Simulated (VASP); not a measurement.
# BaLa3Sc4HO12 (Pm) in VASP: electric field gradients with r2SCAN

Aim: the electric field gradients of BaLa3Sc4HO12 with r2SCAN.

All numbers are computed with VASP 6.6.1; they aren't measurements. Logs are shortened: lines on timing, memory, paths and dates and some standing lists are left out, and cuts for length are marked.

### Step 1. The cell of the first run

The structure is monoclinic, space group Pm (No. 6). The conventional cell has a = 5.790 Å, b = 8.295 Å, c = 5.874 Å, α = 90.00°, β = 90.79°, γ = 90.00°. Ba (site symmetry m) has 2 H at 2.59 to 3.28 Å and 12 O at 2.60 to 3.54 Å and 8 Sc at 3.47 to 3.73 Å and 6 La at 3.92 to 4.27 Å within 4.3 Å. La (site symmetry m) has 10 O at 2.39 to 3.43 Å and 2 H at 2.62 to 3.27 Å and 4 Sc at 3.45 to 3.48 Å within 3.5 Å. Within 3.2 Å of La (site symmetry m) lie 8 O at 2.41 to 2.94 Å. La (site symmetry m) has 8 O at 2.40 to 3.01 Å within 3.2 Å. Sc (site symmetry 1) has 6 O at 2.03 to 2.25 Å and 1 H at 2.34 Å within 2.7 Å. Sc (site symmetry 1) has 6 O at 2.13 to 2.18 Å within 2.8 Å. H (site symmetry m) has 1 O at 0.99 Å within 1.3 Å. O (site symmetry m) has 2 Sc at 2.18 Å and 1 La at 2.39 Å and 1 Ba at 2.84 Å within 2.9 Å.

### Step 2. Electric field gradients, r2SCAN

POSCAR

```
BaLa3Sc4HO12
1.0
    5.7898325269      0.0000000000      0.0000000000
    0.0000000000      8.2951120000      0.0000000000
   -0.0814112009      0.0000000000      5.8729683355
Ba La Sc H O
1 3 4 1 12
Direct
    0.5001480000      0.5000000000      0.4778940000
    0.9824870000      0.5000000000      0.9519010000
    0.4841590000      0.0000000000      0.5461120000
    0.0141000000      0.0000000000      0.0328780000
    0.9956460000      0.7683890000      0.5037930000
    0.5051430000      0.2492470000      0.0057390000
    0.9956460000      0.2316110000      0.5037930000
    0.5051430000      0.7507530000      0.0057390000
    0.9388630000      0.5000000000      0.3961400000
    0.3924300000      0.5000000000      0.0039540000
    0.0546410000      0.5000000000      0.5213520000
    0.6025350000      0.0000000000      0.9789400000
    0.8909820000      0.0000000000      0.4628890000
    0.7289280000      0.7152170000      0.7264310000
    0.8071090000      0.3080630000      0.2077860000
    0.2888170000      0.1869100000      0.2914010000
    0.2176850000      0.8076970000      0.7858210000
    0.2888170000      0.8130900000      0.2914010000
    0.2176850000      0.1923030000      0.7858210000
    0.7289280000      0.2847830000      0.7264310000
    0.8071090000      0.6919370000      0.2077860000
```

INCAR.step1

```
  PREC = Accurate
  ENCUT = 520
  ISMEAR = -1
  SIGMA = 0.02
  LREAL = Auto
  LASPH = T
  NELM = 100
  NBANDS = 96
  GGA = PE
  ALGO = Normal
  EDIFF = 1E-4
  LWAVE = T
  LCHARG = F
```

INCAR.step2

```
  PREC = Accurate
  ENCUT = 520
  EDIFF = 1E-8
  ISMEAR = -1
  SIGMA = 0.02
  LREAL = Auto
  LASPH = T
  NELM = 100
  ALGO = Normal
  ISIF = 2
  LWAVE = F
  LCHARG = F
  METAGGA = R2SCAN
  LMIXTAU = T
  LEFG = T
  NBANDS = 96
  ISTART = 1
```

KPOINTS

```
Automatic mesh
0
Gamma
  4 3 4
```

Potentials or basis: VASP PAW PBE potentials, release 64 (Ba_sv, La, Sc_sv, H, O).

Started as:

```sh
> cat potpaw_PBE.64/Ba_sv/POTCAR potpaw_PBE.64/La/POTCAR potpaw_PBE.64/Sc_sv/POTCAR potpaw_PBE.64/H/POTCAR potpaw_PBE.64/O/POTCAR > POTCAR
> cp INCAR.step1 INCAR
> mpirun -np 1 vasp_std > vasp.out
> cp INCAR.step2 INCAR
> mpirun -np 1 vasp_std > vasp.out
```

OUTCAR:

```text
PREC = Accurate
   ENCUT = 520
   EDIFF = 1E-8
   ISMEAR = -1
   LREAL = Auto
   LASPH = T
   NELM = 100
   ISIF = 2
   METAGGA = R2SCAN
   ISTART = 1

 ion  position               nearest neighbor table
   1  0.500  0.500  0.478-   9 2.59  11 2.60  14 2.65  20 2.65  10 2.84  15 2.88  21 2.88  16 3.07
                            18 3.07  10 3.16  11 3.22   8 3.47   6 3.47   5 3.63   7 3.63   5 3.68
   2  0.982  0.500  0.952-  10 2.39  15 2.42  21 2.42  11 2.57  20 2.65  14 2.65   5 3.45   7 3.45
                             6 3.48   8 3.48   1 3.92   1 4.12   1 4.19
   3  0.484  0.000  0.546-  13 2.41  16 2.42  18 2.42  12 2.62  17 2.64  19 2.64   6 3.40   8 3.40
                             7 3.43   5 3.43   5 3.54   7 3.54   1 4.17   1 4.17
   4  0.014  0.000  0.033-  12 2.40  17 2.47  19 2.47  13 2.63  18 2.68  16 2.68   5 3.37   7 3.37
                             6 3.52   8 3.52
   5  0.996  0.768  0.504-  13 2.03  14 2.08  17 2.11  21 2.14  18 2.15  11 2.25   4 3.37   3 3.43
                             2 3.45   3 3.54   1 3.63   1 3.68
   6  0.505  0.249  0.006-  20 2.13  19 2.15  12 2.15  15 2.16  16 2.17  10 2.18   3 3.40   1 3.47
                             2 3.48   4 3.52   1 3.73
   7  0.996  0.232  0.504-  13 2.03  20 2.08  19 2.11  15 2.14  16 2.15  11 2.25   4 3.37   3 3.43
                             2 3.45   3 3.54   1 3.63   1 3.68
   8  0.505  0.751  0.006-  14 2.13  17 2.15  12 2.15  21 2.16  18 2.17  10 2.18   3 3.40   1 3.47
                             2 3.48   4 3.52   1 3.73
   9  0.939  0.500  0.396-  11 0.99   1 2.59
  10  0.392  0.500  0.004-   6 2.18   8 2.18   2 2.39   1 2.84   1 3.16
  11  0.055  0.500  0.521-   9 0.99   7 2.25   5 2.25   2 2.57   1 2.60   1 3.22
  12  0.603  0.000  0.979-   6 2.15   8 2.15   4 2.40   3 2.62
  13  0.891  0.000  0.463-   5 2.03   7 2.03   3 2.41   4 2.63
  14  0.729  0.715  0.726-   5 2.08   8 2.13   1 2.65   2 2.65
  15  0.807  0.308  0.208-   7 2.14   6 2.16   2 2.42   1 2.88
  16  0.289  0.187  0.291-   7 2.15   6 2.17   3 2.42   4 2.68   1 3.07
  17  0.218  0.808  0.786-   5 2.11   8 2.15   4 2.47   3 2.64
  18  0.289  0.813  0.291-   5 2.15   8 2.17   3 2.42   4 2.68   1 3.07
  19  0.218  0.192  0.786-   7 2.11   6 2.15   4 2.47   3 2.64
  20  0.729  0.285  0.726-   7 2.08   6 2.13   1 2.65   2 2.65
  21  0.807  0.692  0.208-   5 2.14   8 2.16   2 2.42   1 2.88

  LATTYP: Found a simple monoclinic cell.
 ALAT       =     5.7898325269
 B/A-ratio  =     1.4327032710
 C/A-ratio  =     1.0144563842
 COS(beta)  =    -0.0138606877

  Lattice vectors:

 A1 = (   5.7898325269,   0.0000000000,   0.0000000000)
 A2 = (   0.0000000000,   8.2951120000,   0.0000000000)
 A3 = (  -0.0814112009,   0.0000000000,   5.8729683355)

Analysis of symmetry for initial positions (statically):
=====================================================================
 Subroutine PRICEL returns:
 Original cell was already a primitive cell.

 Routine SETGRP: Setting up the symmetry group for a
 simple monoclinic supercell.

 Subroutine GETGRP returns: Found  2 space group operations
 (whereof  2 operations were pure point group operations)
 out of a pool of  4 trial point group operations.

The static configuration has the point symmetry C_1h.

Analysis of symmetry for dynamics (positions and initial velocities):
=====================================================================
 Subroutine PRICEL returns:
 Original cell was already a primitive cell.

 Routine SETGRP: Setting up the symmetry group for a
 simple monoclinic supercell.

 Subroutine GETGRP returns: Found  2 space group operations
 (whereof  2 operations were pure point group operations)
 out of a pool of  4 trial point group operations.

The dynamic configuration has the point symmetry C_1h.

 Subroutine INISYM returns: Found  2 space group operations
 (whereof  2 operations are pure point group operations),
 and found     1 'primitive' translations

----------------------------------------------------------------------------------------

                                     Primitive cell

  volume of cell :     282.0629

  direct lattice vectors                    reciprocal lattice vectors
     5.789832527  0.000000000  0.000000000     0.172716567  0.000000000  0.002394200
     0.000000000  8.295112000  0.000000000     0.000000000  0.120552923  0.000000000
[... 132 lines left out ...]
   EFERMI =   0.00;   METHOD = LEGACY
   ISMEAR =    -1;   SIGMA  =   0.02  broadening in eV -4-tet -1-fermi 0-gaus
   EFERMI_NEDOS =   21; number of points for ismear=-14 and -15
   IALGO  =     38    algorithm
   IMIX   =      4    mixing-type and parameters
     AMIX     =   0.40;   BMIX     =  1.00
     AMIX_MAG =   1.60;   BMIX_MAG =  1.00
  volume/ion in A,a.u.               =      13.43        90.64
  Fermi-wavevector in a.u.,A,eV,Ry     =   1.355188  2.560934 24.987566  1.836534
  Thomas-Fermi vector in A             =   2.482297
   LORBIT       =      0    0 simple, 1 ext, 2 COOP (PROOUT), +10 PAW based schemes
   METAGGA = R2SCAN    functional components
   LHFCALC =     F    Hartree Fock is set to
   AEXX    =    0.0000 exact exchange contribution
   IVDW    =     0    specifies the selected vdW correction
   LEPSILON=     F    determine dielectric tensor
   LRPA    =     F    only Hartree local field effects (RPA)
 non-spin polarized calculation
  energy-cutoff  :      520.00
  volume of cell :      282.06
 maximum number of plane-waves:      7620
 NGX is ok and might be reduce to    48
   NGX = 21   NGY = 31   NGZ = 21

 number of electron     160.0000008 magnetization

 Free energy of the ion-electron system (eV)
  ---------------------------------------------------
  ext. energy  EPLUGINS =         0.00000000
  ---------------------------------------------------
  free energy    TOTEN  =      -310.69563356 eV

  energy without entropy =     -310.69563356  energy(sigma->0) =     -310.69563356

 E-fermi :   4.3810     XC(G=0): -11.4284

 val. band max:        3.9166715659   @ k =   0.0000   0.0000   0.0000
 cond. band min:       8.3219969323   @ k =   0.0000   0.0000   0.0000
 fundamental gap:      4.4053253664
 Fermi energy:         4.3809832934

 k-point     1 :       0.0000    0.0000    0.0000
  band No.  band energies     occupation
      1     -45.0990      2.00000
      2     -45.0956      2.00000
      3     -45.0823      2.00000
      4     -45.0804      2.00000
      5     -27.1709      2.00000
      6     -27.1359      2.00000
[... 1889 lines left out ...]
     91       9.2968      0.00000
     92       9.3188      0.00000
 [bands above 92 left out]

------------------------ aborting loop because EDIFF is reached ----------------------------------------

  FORCE on cell =-STRESS in cart. coord.  units (eV):
  Direction    XX          YY          ZZ          XY          YZ          ZX
  --------------------------------------------------------------------------------------
  -------------------------------------------------------------------------------------
  Total       -5.3695276     -5.1413017     -5.1179207      0.0000000      0.0000000     -0.2711461
  in kB      -30.5000635    -29.2036916    -29.0708825      0.0000000      0.0000000     -1.5401680
  external PRESSURE =     -29.5915458 kB  Pullay stress =       0.0000000 kB

 VOLUME and BASIS-vectors are now :
 -----------------------------------------------------------------------------
  energy-cutoff  :      520.00
  volume of cell :      282.06
      direct lattice vectors                 reciprocal lattice vectors
     5.789832527  0.000000000  0.000000000     0.172716567  0.000000000  0.002394200
     0.000000000  8.295112000  0.000000000     0.000000000  0.120552923  0.000000000
    -0.081411201  0.000000000  5.872968336     0.000000000  0.000000000  0.170271648

 POSITION                                       TOTAL-FORCE (eV/Angst)
 -----------------------------------------------------------------------------------
      2.85687      4.14756      2.80666        -0.006136     -0.000000      0.009953
      5.61094      4.14756      5.59048        -0.049434     -0.000000     -0.028551
      2.75874      0.00000      3.20730        -0.021733     -0.000000      0.165064
      0.07896      0.00000      0.19309         0.065865     -0.000000      0.063059
      5.72361      6.37387      2.95876        -0.029249     -0.049047     -0.039271
      2.92423      2.06753      0.03370         0.017253     -0.046185      0.055098
[... 13 lines left out ...]
      4.16123      2.36231      4.26631         0.040850     -0.043838      0.027976
      4.65611      5.73969      1.22032        -0.063094     -0.013925      0.044094
 -----------------------------------------------------------------------------------
    total drift:                               -0.006260      0.000000      0.001924

  FREE ENERGIE OF THE ION-ELECTRON SYSTEM (eV)
  ---------------------------------------------------
  free  energy   TOTEN  =      -310.6956335649 eV

  energy  without entropy=     -310.6956335649  energy(sigma->0) =     -310.69563356

 Electric field gradients (V/A^2)
---------------------------------------------------------------------
 ion       V_xx      V_yy      V_zz      V_xy      V_xz      V_yz
---------------------------------------------------------------------
   1     -28.114    29.844    -1.730     0.000   -66.122     0.000
   2     -39.816    34.504     5.312     0.000    62.246     0.000
   3     -40.833    71.713   -30.880    -0.000   -69.953    -0.000
   4     -95.978    72.221    23.757    -0.000    66.093     0.000
   5      -4.638    17.361   -12.723   -10.256     4.021     3.740
   6      -9.544     2.193     7.352    -3.772     5.247    -0.557
[... 13 lines left out ...]
  20       0.590     4.841    -5.431    12.019     5.430    12.594
  21      -2.215     8.111    -5.896     3.622     0.447    -7.996
---------------------------------------------------------------------

 Electric field gradients after diagonalization (V/A^2)
 (convention: |V_zz| > |V_xx| > |V_yy|)
----------------------------------------------------------------------
 ion       V_xx      V_yy      V_zz     asymmetry (V_yy - V_xx)/ V_zz
----------------------------------------------------------------------
   1      52.503    29.844   -82.347       0.275
   2      48.958    34.504   -83.461       0.173
   3      71.713    34.274  -105.986       0.353
   4      72.221    53.066  -125.287       0.153
   5     -16.271    -5.250    21.521       0.512
   6       9.231     2.674   -11.905       0.551
[... 13 lines left out ...]
  20     -14.437    -7.024    21.461       0.345
  21     -10.014    -2.394    12.408       0.614
----------------------------------------------------------------------

           NMR quadrupolar parameters

 Cq : quadrupolar parameter    Cq=e*Q*V_zz/h
 eta: asymmetry parameters     (V_yy - V_xx)/ V_zz
 Q  : nuclear electric quadrupole moment in mb (millibarn)
----------------------------------------------------------------------
 ion       Cq(MHz)       eta       Q (mb)
----------------------------------------------------------------------
   1      -0.199       0.275       1.000
   2      -0.202       0.173       1.000
   3      -0.256       0.353       1.000
   4      -0.303       0.153       1.000
   5       0.052       0.512       1.000
   6      -0.029       0.551       1.000
[... 13 lines left out ...]
  20       0.052       0.345       1.000
  21       0.030       0.614       1.000
----------------------------------------------------------------------
```

Run time: 64 min. Hardware: 1 thread of Intel Xeon 6975P-C (Granite Rapids), shared host; peak memory 0.66 GiB.

What came out:

```yaml
Free_energy: -310.6956 eV
Pressure: -3.0 GPa
Largest_force: 0.573 eV/Å
Band_gap_on_the_k_mesh: 4.41 eV
Largest_electric_field_gradient_by_atom: Ba -82.3; La -83.5, -106.0, -125.3; Sc +21.5, -11.9 (each value once); H +34.4; O +4.5, +117.3, +11.7, +13.0, +21.5, +12.4, +14.8, +12.2 (each value once) V/Å²
```

Forces on the atoms (eV/Å):
```
Ba  -0.006  0.000  0.010
La  -0.049  0.000 -0.029
La  -0.022  0.000  0.165
La   0.066  0.000  0.063
Sc  -0.029 -0.049 -0.039
Sc   0.017 -0.046  0.055
Sc  -0.029  0.049 -0.039
Sc   0.017  0.046  0.055
H    0.403  0.000  0.306
O    0.037  0.000 -0.016
O   -0.412  0.000 -0.398
O    0.011  0.000  0.030
O    0.048  0.000 -0.082
O    0.041  0.044  0.028
O   -0.063  0.014  0.044
O   -0.065  0.058 -0.034
O    0.062  0.051 -0.079
O   -0.065 -0.058 -0.034
O    0.062 -0.051 -0.079
O    0.041 -0.044  0.028
O   -0.063 -0.014  0.044
```

Electric field gradients, principal values (V/Å²):
```tsv
atom	least	middle	greatest (by size)
1 Ba	29.844	52.503	-82.347
2 La	34.504	48.958	-83.461
3 La	34.274	71.713	-105.986
4 La	53.066	72.221	-125.287
5 Sc	-5.250	-16.271	21.521
6 Sc	2.674	9.231	-11.905
7 Sc	-5.250	-16.271	21.521
8 Sc	2.674	9.231	-11.905
9 H	-16.685	-17.746	34.431
10 O	-0.790	-3.692	4.482
11 O	-48.267	-69.059	117.325
12 O	-1.484	-10.261	11.746
13 O	-3.848	-9.137	12.985
14 O	-7.024	-14.437	21.461
15 O	-2.394	-10.014	12.408
16 O	-2.361	-12.485	14.846
17 O	-3.598	-8.653	12.250
18 O	-2.361	-12.485	14.846
19 O	-3.598	-8.653	12.250
20 O	-7.024	-14.437	21.461
21 O	-2.394	-10.014	12.408
```

Caveat: without QUAD_EFG the Cq values of the log hold for a quadrupole moment of 1 mb, not for the nuclei; the PAW data sets were made with another functional, which shifts forces and pressure a little; spin-orbit coupling is left out, which moves the levels of the heavy elements. A k mesh can miss the band edges.
